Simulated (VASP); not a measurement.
## Al2Cu (Khatyrkite): energy above the lowest point against volume scale, fitted and tested on a withheld row

System: Al2Cu (Khatyrkite), 4 Al and 2 Cu in the cell, space group I4/mcm. From the study “Al2Cu (Khatyrkite): structure and properties in VASP”.

Method: LDA; plane waves and PAW (Al, Cu) (VASP 6.6.1). Settings shared by all rows: PAW datasets (Al, Cu), PAW release LDA 64, 6×6×6 k-mesh, ENCUT 400 eV, ISMEAR 1, SIGMA 0.2 eV. The k-sampling is coarse for a metal, so the Fermi level, pressures and the shape of the cell carry errors. No search among competing phases was made, and a listed structure need not be the one stable at ambient conditions. All values are for a static lattice at zero temperature.

The table, with one value held back:

| volume scale | energy above the lowest point (meV/atom) |
| --- | --- |
| 0.94 | ? |
| 0.96 | 9.78 |
| 0.98 | 2.63 |
| 1 | 0.00 |
| 1.02 | 1.51 |
| 1.04 | 6.71 |
| 1.06 | 15.21 |

Choose a law, fit it, and give the withheld energy above the lowest point (volume scale = 0.94).

**Law.** Energy against volume follows the Birch–Murnaghan form, which is a polynomial in the Eulerian strain: third order, a cubic in t = (V/1)^(−2/3) − 1. In symbols, E = c0 + c1 t + c2 t² + c3 t³, with energy above the lowest point in meV/atom.

**Fit.** Least squares on 6 rows gives c0 = 0.012835, c1 = 36.0357, c2 = 11483.2 and c3 = 1745.01.

| volume scale | t | computed | fit | computed − fit |
| --- | --- | --- | --- | --- |
| 0.96 | 0.027588 | 9.78 | 9.784 | -0.004 |
| 0.98 | 0.01356 | 2.63 | 2.617 | 0.013 |
| 1 | 0 | 0.00 | 0.013 | -0.013 |
| 1.02 | -0.013115 | 1.51 | 1.511 | -0.001 |
| 1.04 | -0.025808 | 6.71 | 6.701 | 0.009 |
| 1.06 | -0.038101 | 15.21 | 15.213 | -0.003 |

The slope vanishes at t = -0.00157, so the minimum lies at V = 1 × (1 + t)^(−3/2) = 1.002.

Shape and fractional positions are held, so this modulus can lie above that of a cell free to relax.

**Prediction.** At volume scale = 0.94, t = 0.042113, so the law predicts 22.026 meV/atom. The computed value is 22.03 meV/atom, within one unit of its last digit of the prediction. The row lies beyond the fitted rows, so this is an extrapolation. The miss is of the size of the rounding of the printed values.

Measured cost of this study's runs, whether or not they are used above (VASP, SCF, LDA, Al2Cu, 6 atoms, k-mesh 6×6×6, cutoff 400 eV): 7 runs, 11 to 12 s each, on 4 MPI ranks of Intel Xeon Platinum 8259CL at 2.50GHz (Skylake/Cascade Lake), shared host.

[Hosts, paths, dates, database ids (printed as entryN), source tags and the programs' standing remarks are cut or masked in the printed files.]

[A measured line is paired with the nearest computed mode of its activity, which favours agreement.]

[In band tables of VASP the shares of atoms and orbitals are scaled to a sum of 1 inside the atoms' spheres.]
